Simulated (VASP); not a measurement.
# LuPd (Pm-3m) in VASP: single point with r2SCAN

Aim: the single point of LuPd with r2SCAN.

Everything below comes from runs of VASP 6.6.1. Logs are shortened: lines on timing, memory, paths and dates and some standing lists are left out, and cuts for length are marked.

**1. The cell of the first run**

The structure is cubic, space group Pm-3m (No. 221). The conventional cell has a = 3.422 Å, b = 3.422 Å, c = 3.422 Å, α = 90.00°, β = 90.00°, γ = 90.00°. Within 3.9 Å of Lu (site symmetry m-3m) lie 8 Pd at 2.96 Å and 6 Lu at 3.42 Å. Within 3.9 Å of Pd (site symmetry m-3m) lie 8 Lu at 2.96 Å and 6 Pd at 3.42 Å.

**2. Single point, r2SCAN**

POSCAR

```
LuPd
1.0
    3.4223479634      0.0000000000      0.0000000000
    0.0000000000      3.4223479634      0.0000000000
    0.0000000000      0.0000000000      3.4223479634
Lu Pd
1 1
Direct
    0.0000000000      0.0000000000      0.0000000000
    0.5000000000      0.5000000000      0.5000000000
```

INCAR.step1

```
PREC     = Accurate       # precision mode
ENCUT    = 690            # plane-wave cutoff, eV
ISMEAR   = -1             # smearing method
SIGMA    = 0.05           # smearing width, eV
LREAL    = F              # projectors in reciprocal space
LASPH    = T              # aspherical terms in the spheres
NELM     = 120            # most SCF steps
NBANDS   = 28             # bands
GGA      = PE             # functional
ALGO     = Normal         # electronic algorithm
EDIFF    = 1E-5           # SCF threshold, eV
LWAVE    = T              # write WAVECAR
LCHARG   = F              # write CHGCAR
GGA_COMPAT= F
```

INCAR.step2

```
PREC     = Accurate       # precision mode
ENCUT    = 690            # plane-wave cutoff, eV
EDIFF    = 1E-6           # SCF threshold, eV
ISMEAR   = -1             # smearing method
SIGMA    = 0.05           # smearing width, eV
LREAL    = F              # projectors in reciprocal space
LASPH    = T              # aspherical terms in the spheres
NELM     = 120            # most SCF steps
ALGO     = Normal         # electronic algorithm
ISIF     = 2              # what is computed and relaxed
LWAVE    = F              # write WAVECAR
LCHARG   = F              # write CHGCAR
METAGGA  = R2SCAN         # meta-GGA
LMIXTAU  = T            
NBANDS   = 28             # bands
ISTART   = 1            
GGA_COMPAT= F
```

KPOINTS

```
Automatic mesh
0
Gamma
  9 9 9
```

Potentials or basis: VASP PAW PBE potentials, release 64 (Lu, Pd_sv_GW).

Started as:

```console
> cat potpaw_PBE.64/Lu/POTCAR potpaw_PBE.64/Pd_sv_GW/POTCAR > POTCAR
> cp INCAR.step1 INCAR
> mpirun -np 1 vasp_std > vasp.out
> cp INCAR.step2 INCAR
> mpirun -np 1 vasp_std > vasp.out
```

OUTCAR:

```text
PREC = Accurate
   ENCUT = 690
   EDIFF = 1E-6
   ISMEAR = -1
   LREAL = F
   LASPH = T
   NELM = 120
   ISIF = 2
   METAGGA = R2SCAN
   ISTART = 1

 ion  position               nearest neighbor table
   1  0.000  0.000  0.000-   2 2.96   2 2.96   2 2.96   2 2.96   2 2.96   2 2.96   2 2.96   2 2.96

   2  0.500  0.500  0.500-   1 2.96   1 2.96   1 2.96   1 2.96   1 2.96   1 2.96   1 2.96   1 2.96

  LATTYP: Found a simple cubic cell.
 ALAT       =     3.4223479634

  Lattice vectors:

 A1 = (   3.4223479634,   0.0000000000,   0.0000000000)
 A2 = (   0.0000000000,   3.4223479634,   0.0000000000)
 A3 = (   0.0000000000,   0.0000000000,   3.4223479634)

Analysis of symmetry for initial positions (statically):
=====================================================================
 Subroutine PRICEL returns:
 Original cell was already a primitive cell.

 Routine SETGRP: Setting up the symmetry group for a
 simple cubic supercell.

 Subroutine GETGRP returns: Found 48 space group operations
 (whereof 48 operations were pure point group operations)
 out of a pool of 48 trial point group operations.

The static configuration has the point symmetry O_h .

Analysis of symmetry for dynamics (positions and initial velocities):
=====================================================================
 Subroutine PRICEL returns:
 Original cell was already a primitive cell.

 Routine SETGRP: Setting up the symmetry group for a
 simple cubic supercell.

 Subroutine GETGRP returns: Found 48 space group operations
 (whereof 48 operations were pure point group operations)
 out of a pool of 48 trial point group operations.

The dynamic configuration has the point symmetry O_h .

 Subroutine INISYM returns: Found 48 space group operations
 (whereof 48 operations are pure point group operations),
 and found     1 'primitive' translations

----------------------------------------------------------------------------------------

                                     Primitive cell

  volume of cell :      40.0841

  direct lattice vectors                    reciprocal lattice vectors
     3.422347963  0.000000000  0.000000000     0.292197056  0.000000000  0.000000000
     0.000000000  3.422347963  0.000000000     0.000000000  0.292197056  0.000000000
     0.000000000  0.000000000  3.422347963     0.000000000  0.000000000  0.292197056

  length of vectors
     3.422347963  3.422347963  3.422347963     0.292197056  0.292197056  0.292197056

  position of ions in fractional coordinates (direct lattice)
     0.000000000  0.000000000  0.000000000
     0.500000000  0.500000000  0.500000000

  ion indices of the primitive-cell ions
   primitive index   ion index
                 1           1
                 2           2

----------------------------------------------------------------------------------------

 KPOINTS: Automatic mesh

Automatic generation of k-mesh.
 Grid dimensions read from file:
 generate k-points for:    9    9    9

 Generating k-lattice:

  Cartesian coordinates                     Fractional coordinates (reciprocal lattice)
     0.032466340  0.000000000  0.000000000     0.111111111  0.000000000  0.000000000
     0.000000000  0.032466340  0.000000000     0.000000000  0.111111111  0.000000000
     0.000000000  0.000000000  0.032466340     0.000000000  0.000000000  0.111111111

  Length of vectors
     0.032466340  0.032466340  0.032466340

  Shift w.r.t. Gamma in fractional coordinates (k-lattice)
     0.000000000  0.000000000  0.000000000

 Subroutine IBZKPT returns following result:
 ===========================================

 Found     35 irreducible k-points:

 Following reciprocal coordinates:
            Coordinates               Weight
  0.000000  0.000000  0.000000      1.000000
  0.111111  0.000000  0.000000      6.000000
  0.222222  0.000000  0.000000      6.000000
  0.333333  0.000000  0.000000      6.000000
  0.444444  0.000000  0.000000      6.000000
  0.111111  0.111111  0.000000     12.000000
[... 16 lines left out ...]
  0.333333  0.333333  0.111111     24.000000
  0.444444  0.333333  0.111111     48.000000
 [... further k-points ...]
   k-points           NKPTS =     35   k-points in BZ     NKDIM =     35   number of bands    NBANDS=     28
   number of dos      NEDOS =    301   number of ions     NIONS =      2
   total plane-waves  NPLWV =  27000
   dimension x,y,z NGX =    30 NGY =   30 NGZ =   30
   dimension x,y,z NGXF=    60 NGYF=   60 NGZF=   60
   ions per type =               1   1
   NGX,Y,Z   is equivalent  to a cutoff of  14.57, 14.57, 14.57 a.u.
   NGXF,Y,Z  is equivalent  to a cutoff of  29.15, 29.15, 29.15 a.u.
 SYSTEM =  unknown system
   PREC   = accura    normal or accurate (medium, high low for compatibility)
   ISTART =      1    job   : 0-new  1-cont  2-samecut
   ICHARG =      0    charge: 1-file 2-atom 10-const
   ISPIN  =      1    spin polarized calculation?
   LNONCOLLINEAR =      F non collinear calculations
   LSORBIT =      F    spin-orbit coupling
   LASPH  =      T    aspherical Exc in radial PAW
   ENCUT  =  690.0 eV  50.71 Ry    7.12 a.u.   7.33  7.33  7.33*2*pi/ulx,y,z
   NELM   =    120;   NELMIN=  2; NELMDL=  0     # of ELM steps
   EDIFF  = 0.1E-05   stopping-criterion for ELM
   LREAL  =      F    real-space projection
   EDIFFG = 0.1E-04   stopping-criterion for IOM
   NSW    =      0    number of steps for IOM
   IBRION =     -1    ionic relax: 0-MD 1-quasi-New 2-CG
   NFREE  =      0    steps in history (QN), initial steepest desc. (CG)
   ISIF   =      2    stress and relaxation
   ISYM   =      2    0-nonsym 1-usesym 2-fastsym
   POTIM  = 0.5000    time-step for ionic-motion
   TEBEG  =    0.0;   TEEND  =   0.0 temperature during run
   PSTRESS=    0.0 pullay stress
   NELECT =      43.0000    total number of electrons
   NUPDOWN=      -1.0000    fix difference up-down
   EMIN   =  10.00;   EMAX   =-10.00  energy-range for DOS
   EFERMI =   0.00;   METHOD = LEGACY
   ISMEAR =    -1;   SIGMA  =   0.05  broadening in eV -4-tet -1-fermi 0-gaus
   EFERMI_NEDOS =   21; number of points for ismear=-14 and -15
   IALGO  =     38    algorithm
   IMIX   =      4    mixing-type and parameters
     AMIX     =   0.40;   BMIX     =  1.00
     AMIX_MAG =   1.60;   BMIX_MAG =  1.00
  volume/ion in A,a.u.               =      20.04       135.25
  Fermi-wavevector in a.u.,A,eV,Ry     =   1.675869  3.166934 38.212479  2.808538
  Thomas-Fermi vector in A             =   2.760412
   LORBIT       =      0    0 simple, 1 ext, 2 COOP (PROOUT), +10 PAW based schemes
   METAGGA = R2SCAN    functional components
   LHFCALC =     F    Hartree Fock is set to
   AEXX    =    0.0000 exact exchange contribution
   IVDW    =     0    specifies the selected vdW correction
   LEPSILON=     F    determine dielectric tensor
   LRPA    =     F    only Hartree local field effects (RPA)
 non-spin polarized calculation
  energy-cutoff  :      690.00
  volume of cell :       40.08
 maximum number of plane-waves:      1668
 NGX is ok and might be reduce to    30
   NGX = 15   NGY = 15   NGZ = 15

 number of electron      43.0000012 magnetization

 Free energy of the ion-electron system (eV)
  ---------------------------------------------------
  ext. energy  EPLUGINS =         0.00000000
  ---------------------------------------------------
  free energy    TOTEN  =       -61.46626154 eV

  energy without entropy =      -61.46037008  energy(sigma->0) =      -61.46331581

 E-fermi :   5.2128     XC(G=0): -13.1823

 val. band max:        5.0763104707   @ k =   0.4444   0.3333   0.0000
 cond. band min:       5.2624199114   @ k =   0.4444   0.4444   0.2222
 fundamental gap:      0.1861094407
 Fermi energy:         5.2127537900

 k-point     1 :       0.0000    0.0000    0.0000
  band No.  band energies     occupation
      1     -81.9905      2.00000
      2     -52.8306      2.00000
      3     -46.8735      2.00000
      4     -46.8735      2.00000
      5     -46.8735      2.00000
      6     -22.7205      2.00000
[... 20 lines left out ...]
     27      12.7881      0.00000
     28      12.7881      0.00000

 k-point     2 :       0.1111    0.0000    0.0000
  band No.  band energies     occupation
      1     -81.9904      2.00000
      2     -52.8294      2.00000
      3     -46.8756      2.00000
      4     -46.8733      2.00000
      5     -46.8733      2.00000
      6     -22.7578      2.00000
[... 20 lines left out ...]
     27      12.1142      0.00000
     28      13.9989      0.00000

 k-point     3 :       0.2222    0.0000    0.0000
  band No.  band energies     occupation
      1     -81.9902      2.00000
      2     -52.8263      2.00000
      3     -46.8808      2.00000
      4     -46.8728      2.00000
      5     -46.8728      2.00000
      6     -22.8510      2.00000
[... 20 lines left out ...]
     27      11.2546      0.00000
     28      15.8411      0.00000

 k-point     4 :       0.3333    0.0000    0.0000
  band No.  band energies     occupation
      1     -81.9899      2.00000
      2     -52.8227      2.00000
      3     -46.8867      2.00000
      4     -46.8722      2.00000
      5     -46.8722      2.00000
      6     -22.9549      2.00000
[... 578 lines left out ...]
     27      12.5363      0.00000
     28      15.8168      0.00000

 k-point    23 :       0.3333    0.3333    0.1111
  band No.  band energies     occupation
      1     -81.9891      2.00000
      2     -52.8122      2.00000
      3     -46.8871      2.00000
      4     -46.8863      2.00000
      5     -46.8733      2.00000
      6     -22.9230      2.00000
[... 20 lines left out ...]
     27      12.9572      0.00000
     28      14.5774      0.00000

 k-point    24 :       0.4444    0.3333    0.1111
  band No.  band energies     occupation
      1     -81.9889      2.00000
      2     -52.8095      2.00000
      3     -46.8910      2.00000
      4     -46.8867      2.00000
      5     -46.8729      2.00000
      6     -22.9791      2.00000
[... 20 lines left out ...]
     27      12.6227      0.00000
     28      14.7832      0.00000

 [... further k-points ...]

------------------------ aborting loop because EDIFF is reached ----------------------------------------

  FORCE on cell =-STRESS in cart. coord.  units (eV):
  Direction    XX          YY          ZZ          XY          YZ          ZX
  --------------------------------------------------------------------------------------
  -------------------------------------------------------------------------------------
  Total       -0.0223554     -0.0223554     -0.0223554     -0.0000000      0.0000000     -0.0000000
  in kB       -0.8935515     -0.8935515     -0.8935515     -0.0000000      0.0000000     -0.0000000
  external PRESSURE =      -0.8935515 kB  Pullay stress =       0.0000000 kB

 VOLUME and BASIS-vectors are now :
 -----------------------------------------------------------------------------
  energy-cutoff  :      690.00
  volume of cell :       40.08
      direct lattice vectors                 reciprocal lattice vectors
     3.422347963  0.000000000  0.000000000     0.292197056  0.000000000  0.000000000
     0.000000000  3.422347963  0.000000000     0.000000000  0.292197056  0.000000000
     0.000000000  0.000000000  3.422347963     0.000000000  0.000000000  0.292197056

 POSITION                                       TOTAL-FORCE (eV/Angst)
 -----------------------------------------------------------------------------------
      0.00000      0.00000      0.00000         0.000000      0.000000      0.000000
      1.71117      1.71117      1.71117         0.000000      0.000000      0.000000
 -----------------------------------------------------------------------------------
    total drift:                                0.000000      0.000000      0.000000

  FREE ENERGIE OF THE ION-ELECTRON SYSTEM (eV)
  ---------------------------------------------------
  free  energy   TOTEN  =       -61.4662615371 eV

  energy  without entropy=      -61.4603700790  energy(sigma->0) =      -61.46331581
```

Run time: 2.5 min. Hardware: 1 thread of Intel Xeon Platinum 8488C (Sapphire Rapids), shared host; peak memory 0.23 GiB.

What came out:

```
Free energy            : -61.4663 eV
Pressure               : -0.1 GPa
Band gap on the k mesh : zero (an odd number of electrons rules out a gap without spin polarisation)
```

Levels at points of the mesh, in eV from the Fermi level:
```csv
k point,band 19,band 20,band 21,band 22,band 23,band 24
"(0.00, 0.00, 0.00)",-2.98,-2.98,-2.98,1.96,1.96,6.15
```

Caveat: the PAW data sets were made with another functional, which shifts forces and pressure a little; spin-orbit coupling is left out, which moves the levels of the heavy elements.

The gap in the log of VASP goes by the Fermi energy; the results here count the filled bands.